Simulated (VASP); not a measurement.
# Hg11S12 (a cell with a defect) in VASP: electric field gradients with HSE06

Aim: the electric field gradients of Hg11S12 (a cell with a defect) with HSE06.

Program: VASP 6.6.1. These are calculated values, not measurements. Logs are shortened: lines on timing, memory, paths and dates and some standing lists are left out, and cuts for length are marked.

## 1. The cell of the first run

The cell holds a defect, 23 atoms: a = 8.932 Å, b = 8.932 Å, c = 9.760 Å, α = 90.00°, β = 90.00°, γ = 120.00°.

## 2. Electric field gradients, HSE06, collinear spin

Input file POSCAR:

```
Hg11S12
1.0
    8.9323426464      0.0000000582      0.0000000000
   -4.4661713736      7.7356356179      0.0000000000
    0.0000000000      0.0000000000      9.7604129139
Hg S
11 12
Direct
    0.0973643526      0.0307879609      0.6620125512
    0.4255712247      0.3570025875      0.0138098750
   -0.0219225913      0.1220128062      0.3399987388
    0.1291695574      0.5171472214      0.6902374029
    0.3717313137      0.8636586828     -0.0152052798
   -0.0195643632      0.6383402425      0.3632813586
    0.5930082429     -0.0242408031      0.6473168213
    0.8651671996      0.3669756241      0.0179047341
    0.4594296552      0.0542127513      0.3239426404
    0.8741783298      0.9221171744     -0.0195249259
    0.5644703128      0.6568445259      0.2924601885
    0.2216656821     -0.0886559376      0.1713839080
    0.2092731880      0.2604238660      0.5010362632
    0.0389785246      0.3054684906      0.8639874787
    0.3308509220      0.5241744558      0.1346551399
    0.2120370795      0.7418841978      0.5288949370
   -0.0201377388      0.7993848183      0.8202682573
    0.7772334981      0.0457230420      0.1512588998
    0.6947030577      0.1937433783      0.4766188157
    0.5260928381      0.1962435859      0.8951746430
    0.7599640942      0.4794705264      0.1945153271
    0.7915014554      0.7908391094      0.4518318639
    0.4986492407      0.7601605270      0.8190133352
```

Input file INCAR.step1:

```
SYSTEM = Hg11S12
PREC = Accurate
ENCUT = 520
ISMEAR = -1
SIGMA = 0.01
LREAL = Auto
LASPH = .TRUE.
NELM = 150
ALGO = Normal
ISIF = 2
LWAVE = .TRUE.
LCHARG = .FALSE.
ISPIN = 2
MAGMOM = 0 0.01 0.02 0 0.04 0.02 0 0.02 0 0 0.01 0.08 0.01 0.02 0.07 0.02 0 0.05 0 0.23 0.05 0.15 0.02
LORBIT = 11
NUPDOWN = 1.0
GGA = PE
EDIFF = 1E-5
NELECT = 205.0
NBANDS = 123
LUSENCCL = .FALSE.
```

Input file INCAR.step2:

```
SYSTEM = Hg11S12
PREC = Accurate
ENCUT = 520
EDIFF = 1E-8
ISMEAR = -1
SIGMA = 0.01
LREAL = Auto
LASPH = .TRUE.
NELM = 150
ALGO = Normal
ISIF = 2
LWAVE = .FALSE.
LCHARG = .FALSE.
ISPIN = 2
MAGMOM = 0 0.01 0.02 0 0.04 0.02 0 0.02 0 0 0.01 0.08 0.01 0.02 0.07 0.02 0 0.05 0 0.23 0.05 0.15 0.02
LORBIT = 11
NUPDOWN = 1.0
GGA = PE
LHFCALC = .TRUE.
HFSCREEN = 0.2079
PRECFOCK = Fast
LEFG = .TRUE.
ISTART = 1
NELECT = 205.0
NBANDS = 123
LUSENCCL = .FALSE.
```

Input file KPOINTS:

```
regular mesh
0
G
  1 1 1
  0 0 0
```

Potentials or basis: VASP PAW PBE potentials, release 64 (Hg, S).

Run with:

```console
cat potpaw_PBE.64/Hg/POTCAR potpaw_PBE.64/S/POTCAR > POTCAR
cp INCAR.step1 INCAR
mpirun -np 1 vasp_std > vasp.out
cp INCAR.step2 INCAR
mpirun -np 1 vasp_std > vasp.out
```

OUTCAR:

```text
SYSTEM = Hg11S12
   PREC = Accurate
   ENCUT = 520
   EDIFF = 1E-8
   ISMEAR = -1
   LREAL = Auto
   LASPH = .TRUE.
   NELM = 150
   ISIF = 2
   ISPIN = 2
   LORBIT = 11
   NUPDOWN = 1.0
   GGA = PE
   LHFCALC = .TRUE.
   HFSCREEN = 0.2079
   PRECFOCK = Fast
   ISTART = 1
   NELECT = 205.0

 ion  position               nearest neighbor table
   1  0.097  0.031  0.662-  17 2.36  13 2.37  22 3.23   3 3.54  10 3.56
   2  0.426  0.357  0.014-  20 2.34  15 2.37  21 3.16  11 3.58
   3  0.978  0.122  0.340-  13 2.39  18 2.42  22 2.79  19 3.20   1 3.54  10 3.83
   4  0.129  0.517  0.690-  16 2.36  14 2.36  23 3.17  13 3.29   8 3.80   6 3.82
   5  0.372  0.864  0.985-  23 2.41  12 2.42  20 2.72  15 3.22   9 3.62   7 3.71
   6  0.980  0.638  0.363-  21 2.41  16 2.42  22 2.78  12 2.97   4 3.82  11 3.86
   7  0.593  0.976  0.647-  23 2.37  19 2.37  16 3.19   9 3.57   5 3.71
   8  0.865  0.367  0.018-  21 2.41  14 2.41  18 2.88  20 2.88   4 3.80
   9  0.459  0.054  0.324-  19 2.36  12 2.38  16 3.24   7 3.57   5 3.62
  10  0.874  0.922  0.980-  17 2.36  18 2.39  14 3.19  23 3.31   1 3.56   3 3.83
  11  0.564  0.657  0.292-  22 2.35  15 2.38  21 3.04  18 3.31   2 3.58   6 3.86
  12  0.222  0.911  0.171-   9 2.38   5 2.42   6 2.97
  13  0.209  0.260  0.501-   1 2.37   3 2.39   4 3.29
  14  0.039  0.305  0.864-   4 2.36   8 2.41  10 3.19
  15  0.331  0.524  0.135-   2 2.37  11 2.38   5 3.22
  16  0.212  0.742  0.529-   4 2.36   6 2.42   7 3.19   9 3.24
  17  0.980  0.799  0.820-  10 2.36   1 2.36
  18  0.777  0.046  0.151-  10 2.39   3 2.42   8 2.88  11 3.31
  19  0.695  0.194  0.477-   9 2.36   7 2.37   3 3.20
  20  0.526  0.196  0.895-   2 2.34   5 2.72   8 2.88
  21  0.760  0.479  0.195-   8 2.41   6 2.41  11 3.04   2 3.16
  22  0.792  0.791  0.452-  11 2.35   6 2.78   3 2.79   1 3.23
  23  0.499  0.760  0.819-   7 2.37   5 2.41   4 3.17  10 3.31

  LATTYP: Found a hexagonal cell.
 ALAT       =     8.9323426464
 C/A-ratio  =     1.0927047137

  Lattice vectors:

 A1 = (   8.9323426464,   0.0000000582,   0.0000000000)
 A2 = (  -4.4661713736,   7.7356356179,   0.0000000000)
 A3 = (   0.0000000000,   0.0000000000,   9.7604129139)

Analysis of symmetry for initial positions (statically):
=====================================================================
 Subroutine PRICEL returns:
 Original cell was already a primitive cell.

 Routine SETGRP: Setting up the symmetry group for a
 hexagonal supercell.

 Subroutine GETGRP returns: Found  1 space group operations
 (whereof  1 operations were pure point group operations)
 out of a pool of 24 trial point group operations.

The static configuration has the point symmetry C_1 .

Analysis of symmetry for dynamics (positions and initial velocities):
=====================================================================
 Subroutine PRICEL returns:
 Original cell was already a primitive cell.

 Routine SETGRP: Setting up the symmetry group for a
 hexagonal supercell.

 Subroutine GETGRP returns: Found  1 space group operations
 (whereof  1 operations were pure point group operations)
 out of a pool of 24 trial point group operations.

The dynamic configuration has the point symmetry C_1 .

Analysis of structural, dynamic, and magnetic symmetry:
=====================================================================
 Subroutine PRICEL returns:
 Original cell was already a primitive cell.

 Routine SETGRP: Setting up the symmetry group for a
 hexagonal supercell.

 Subroutine GETGRP returns: Found  1 space group operations
 (whereof  1 operations were pure point group operations)
 out of a pool of 24 trial point group operations.

The overall configuration has the point symmetry C_1 .

 Subroutine INISYM returns: Found  1 space group operations
 (whereof  1 operations are pure point group operations),
 and found     1 'primitive' translations

----------------------------------------------------------------------------------------

                                     Primitive cell

  volume of cell :     674.4186

[... 157 lines left out ...]
  ---------------------------------------------------
  free energy    TOTEN  =       -65.57033595 eV

  energy without entropy =      -65.57033595  energy(sigma->0) =      -65.57033595

 E-fermi :   0.3870     XC(G=0):  -7.0962

 val. band max:        0.0779054677   @ k =   0.0000   0.0000   0.0000
 cond. band min:       0.7746657613   @ k =   0.0000   0.0000   0.0000
 fundamental gap:      0.6967602937
 Fermi energy:         0.2353986028

 spin component 1

 k-point     1 :       0.0000    0.0000    0.0000
  band No.  band energies     occupation
      1     -14.0406      1.00000
      2     -13.7077      1.00000
      3     -13.6359      1.00000
      4     -13.4235      1.00000
      5     -13.1999      1.00000
      6     -13.1564      1.00000
[... 106 lines left out ...]
    113       4.5869      0.00000
    114       4.6010      0.00000
 Fermi energy:         0.3869528904

 spin component 2

 k-point     1 :       0.0000    0.0000    0.0000
  band No.  band energies     occupation
      1     -13.9670      1.00000
      2     -13.6497      1.00000
      3     -13.5200      1.00000
      4     -13.3670      1.00000
      5     -13.1290      1.00000
      6     -13.1031      1.00000
[... 106 lines left out ...]
    113       4.6044      0.00000
    114       4.6220      0.00000
 [bands above 114 left out]

------------------------ aborting loop because EDIFF is reached ----------------------------------------

  FORCE on cell =-STRESS in cart. coord.  units (eV):
  Direction    XX          YY          ZZ          XY          YZ          ZX
  --------------------------------------------------------------------------------------
  -------------------------------------------------------------------------------------
  Total        6.8875101      7.9775325      5.1693399      0.2785094     -1.4397872      0.6191940
  in kB       16.3622589     18.9517620     12.2805013      0.6616387     -3.4204190      1.4709832
  external PRESSURE =      15.8648407 kB  Pullay stress =       0.0000000 kB

 VOLUME and BASIS-vectors are now :
 -----------------------------------------------------------------------------
  energy-cutoff  :      520.00
  volume of cell :      674.42
      direct lattice vectors                 reciprocal lattice vectors
     8.932342646  0.000000058  0.000000000     0.111952713  0.064635930 -0.000000000
    -4.466171374  7.735635618  0.000000000    -0.000000001  0.129271859  0.000000000
     0.000000000  0.000000000  9.760412914     0.000000000 -0.000000000  0.102454682

 POSITION                                       TOTAL-FORCE (eV/Angst)
 -----------------------------------------------------------------------------------
      0.73219      0.23816      6.46152         0.003867     -0.026081     -0.009300
      2.20691      2.76164      0.13479        -0.048168      0.048620      0.048112
      8.19159      0.94385      3.31853        -0.043174     -0.036615      0.039789
     -1.15588      4.00046      6.73700         0.012732      0.001699      0.001379
     -0.53682      6.68095      9.61200         0.015433     -0.014935      0.012653
      5.90665      4.93797      3.54578        -0.021952      0.019157      0.027700
[... 15 lines left out ...]
      3.53794      6.11764      4.41007        -0.050167     -0.061537     -0.172835
      1.05910      5.88032      7.99391        -0.130684      0.192048      0.009855
 -----------------------------------------------------------------------------------
    total drift:                                0.002505      0.002356     -0.006027

  FREE ENERGIE OF THE ION-ELECTRON SYSTEM (eV)
  ---------------------------------------------------
  free  energy   TOTEN  =       -65.5703359462 eV

  energy  without entropy=      -65.5703359462  energy(sigma->0) =      -65.57033595

 Electric field gradients (V/A^2)
---------------------------------------------------------------------
 ion       V_xx      V_yy      V_zz      V_xy      V_xz      V_yz
---------------------------------------------------------------------
   1     435.537  -305.336  -130.201     5.527    -7.390   638.482
   2    -177.454    43.075   134.379   499.386   398.592  -365.879
   3      54.089   100.050  -154.138  -252.693  -491.976  -199.749
   4     408.486  -229.350  -179.136    70.283   -91.307   610.352
   5      14.878   118.045  -132.922   208.646   547.470   -91.071
   6     -95.225   194.359   -99.134  -182.080  -360.438  -332.423
[... 15 lines left out ...]
  22       4.270    31.022   -35.292    23.199    90.183    47.255
  23     -42.222    -7.971    50.192   -64.523   -90.541   -67.674
---------------------------------------------------------------------

 Electric field gradients after diagonalization (V/A^2)
 (convention: |V_zz| > |V_xx| > |V_yy|)
----------------------------------------------------------------------
 ion       V_xx      V_yy      V_zz     asymmetry (V_yy - V_xx)/ V_zz
----------------------------------------------------------------------
   1     436.002   426.288  -862.290       0.011
   2     467.510   401.782  -869.292       0.076
   3     470.974   209.236  -680.211       0.385
   4     431.038   394.594  -825.632       0.044
   5     519.358   146.723  -666.081       0.559
   6     417.660   204.788  -622.447       0.342
[... 15 lines left out ...]
  22     107.490     4.149  -111.639       0.926
  23     112.685    41.637  -154.322       0.460
----------------------------------------------------------------------

           NMR quadrupolar parameters

 Cq : quadrupolar parameter    Cq=e*Q*V_zz/h
 eta: asymmetry parameters     (V_yy - V_xx)/ V_zz
 Q  : nuclear electric quadrupole moment in mb (millibarn)
----------------------------------------------------------------------
 ion       Cq(MHz)       eta       Q (mb)
----------------------------------------------------------------------
   1      -2.085       0.011       1.000
   2      -2.102       0.076       1.000
   3      -1.645       0.385       1.000
   4      -1.996       0.044       1.000
   5      -1.611       0.559       1.000
   6      -1.505       0.342       1.000
[... 15 lines left out ...]
  22      -0.270       0.926       1.000
  23      -0.373       0.460       1.000
----------------------------------------------------------------------

 total charge

# of ion       s       p       d       tot
------------------------------------------
    1        0.803   0.343   9.373  10.519
    2        0.815   0.346   9.366  10.527
    3        0.731   0.364   9.392  10.488
    4        0.791   0.347   9.383  10.521
    5        0.728   0.361   9.385  10.474
    6        0.731   0.367   9.394  10.492
[... 15 lines left out ...]
   22        1.350   2.329   0.000   3.678
   23        1.347   2.337   0.000   3.684
--------------------------------------------------
tot         24.692  31.956 103.182 159.829

 magnetization (x)

# of ion       s       p       d       tot
------------------------------------------
    1       -0.001  -0.000   0.000  -0.000
    2       -0.003  -0.004   0.013   0.006
    3       -0.001  -0.001   0.014   0.012
    4       -0.001   0.000   0.002   0.001
    5       -0.002  -0.002   0.032   0.028
    6        0.002  -0.002   0.018   0.017
[... 15 lines left out ...]
   22        0.004   0.134   0.000   0.138
   23        0.000   0.016   0.000   0.017
--------------------------------------------------
tot          0.007   0.589   0.106   0.701
```

Wall time 8.8 min (1 × NVIDIA H100 80GB with 1 thread of AMD EPYC 7R13 (Zen 3), shared host); peak memory 1.7 GiB.

Results:

| Item | Value |
| --- | --- |
| Free energy | -65.5703 eV |
| Largest force | 0.266 eV/Å |
| Net moment | 1.00 μB per cell |
| Site moments | Hg -0.00, +0.01, +0.00, +0.03, +0.02 (each value once); S +0.07, +0.01, +0.02, +0.06, +0.00, +0.04, -0.00, +0.20, +0.05, +0.14 (each value once) μB |
| Largest electric field gradient by atom | Hg -862.3, -869.3, -680.2, -825.6, -666.1, -622.4, -859.3, -628.2, -864.3, -839.3, -840.7; S -155.6, -178.6, -170.3, -137.2, -175.4, -189.3, -117.5, -180.5, -151.7, -167.7, -111.6, -154.3 V/Å² |
| Valence electrons inside the program's atomic spheres | Hg 10.52, 10.53, 10.49, 10.47, 10.51 (each value once); S 3.68, 3.69, 3.70, 3.67 (each value once) |

Forces on the atoms (eV/Å):
```
Hg   0.004 -0.026 -0.009
Hg  -0.048  0.049  0.048
Hg  -0.043 -0.037  0.040
Hg   0.013  0.002  0.001
Hg   0.015 -0.015  0.013
Hg  -0.022  0.019  0.028
Hg   0.012 -0.002 -0.046
Hg   0.054 -0.019  0.036
Hg   0.028  0.013  0.022
Hg   0.003 -0.002 -0.003
Hg   0.013  0.014 -0.013
S    0.222  0.060 -0.042
S   -0.087 -0.196  0.006
S   -0.173  0.139 -0.022
S    0.248 -0.007  0.026
S   -0.098 -0.147 -0.038
S   -0.114  0.227  0.037
S    0.168 -0.022 -0.057
S   -0.094 -0.243  0.051
S   -0.084  0.031  0.134
S    0.165  0.033 -0.049
S   -0.050 -0.062 -0.173
S   -0.131  0.192  0.010
```

Electric field gradients, principal values (V/Å²):
```tsv
atom	least	middle	greatest (by size)
1 Hg	426.288	436.002	-862.290
2 Hg	401.782	467.510	-869.292
3 Hg	209.236	470.974	-680.211
4 Hg	394.594	431.038	-825.632
5 Hg	146.723	519.358	-666.081
6 Hg	204.788	417.660	-622.447
7 Hg	411.585	447.713	-859.297
8 Hg	278.721	349.462	-628.183
9 Hg	427.596	436.749	-864.345
10 Hg	385.989	453.333	-839.322
11 Hg	400.417	440.278	-840.695
12 S	54.868	100.769	-155.637
13 S	55.698	122.912	-178.610
14 S	52.731	117.603	-170.334
15 S	30.663	106.492	-137.155
16 S	53.011	122.362	-175.373
17 S	63.937	125.331	-189.268
18 S	22.656	94.876	-117.532
19 S	57.693	122.800	-180.493
20 S	45.064	106.595	-151.659
21 S	37.404	130.263	-167.667
22 S	4.149	107.490	-111.639
23 S	41.637	112.685	-154.322
```

Caveat: the k points lie up to 0.81 Å⁻¹ apart, too coarse for converged energies, forces and pressures; the cell carries a net charge on a neutralising background, which shifts energy and pressure; the cell is charged against a uniform background, so pressure and absolute levels hang on convention; without QUAD_EFG the Cq values of the log hold for a quadrupole moment of 1 mb, not for the nuclei; the PAW data sets were made with another functional, which shifts forces and pressure a little; spin-orbit coupling is left out, which moves the levels of the heavy elements; the total moment is fixed, so each spin has its own Fermi level and the state may be an excited one.
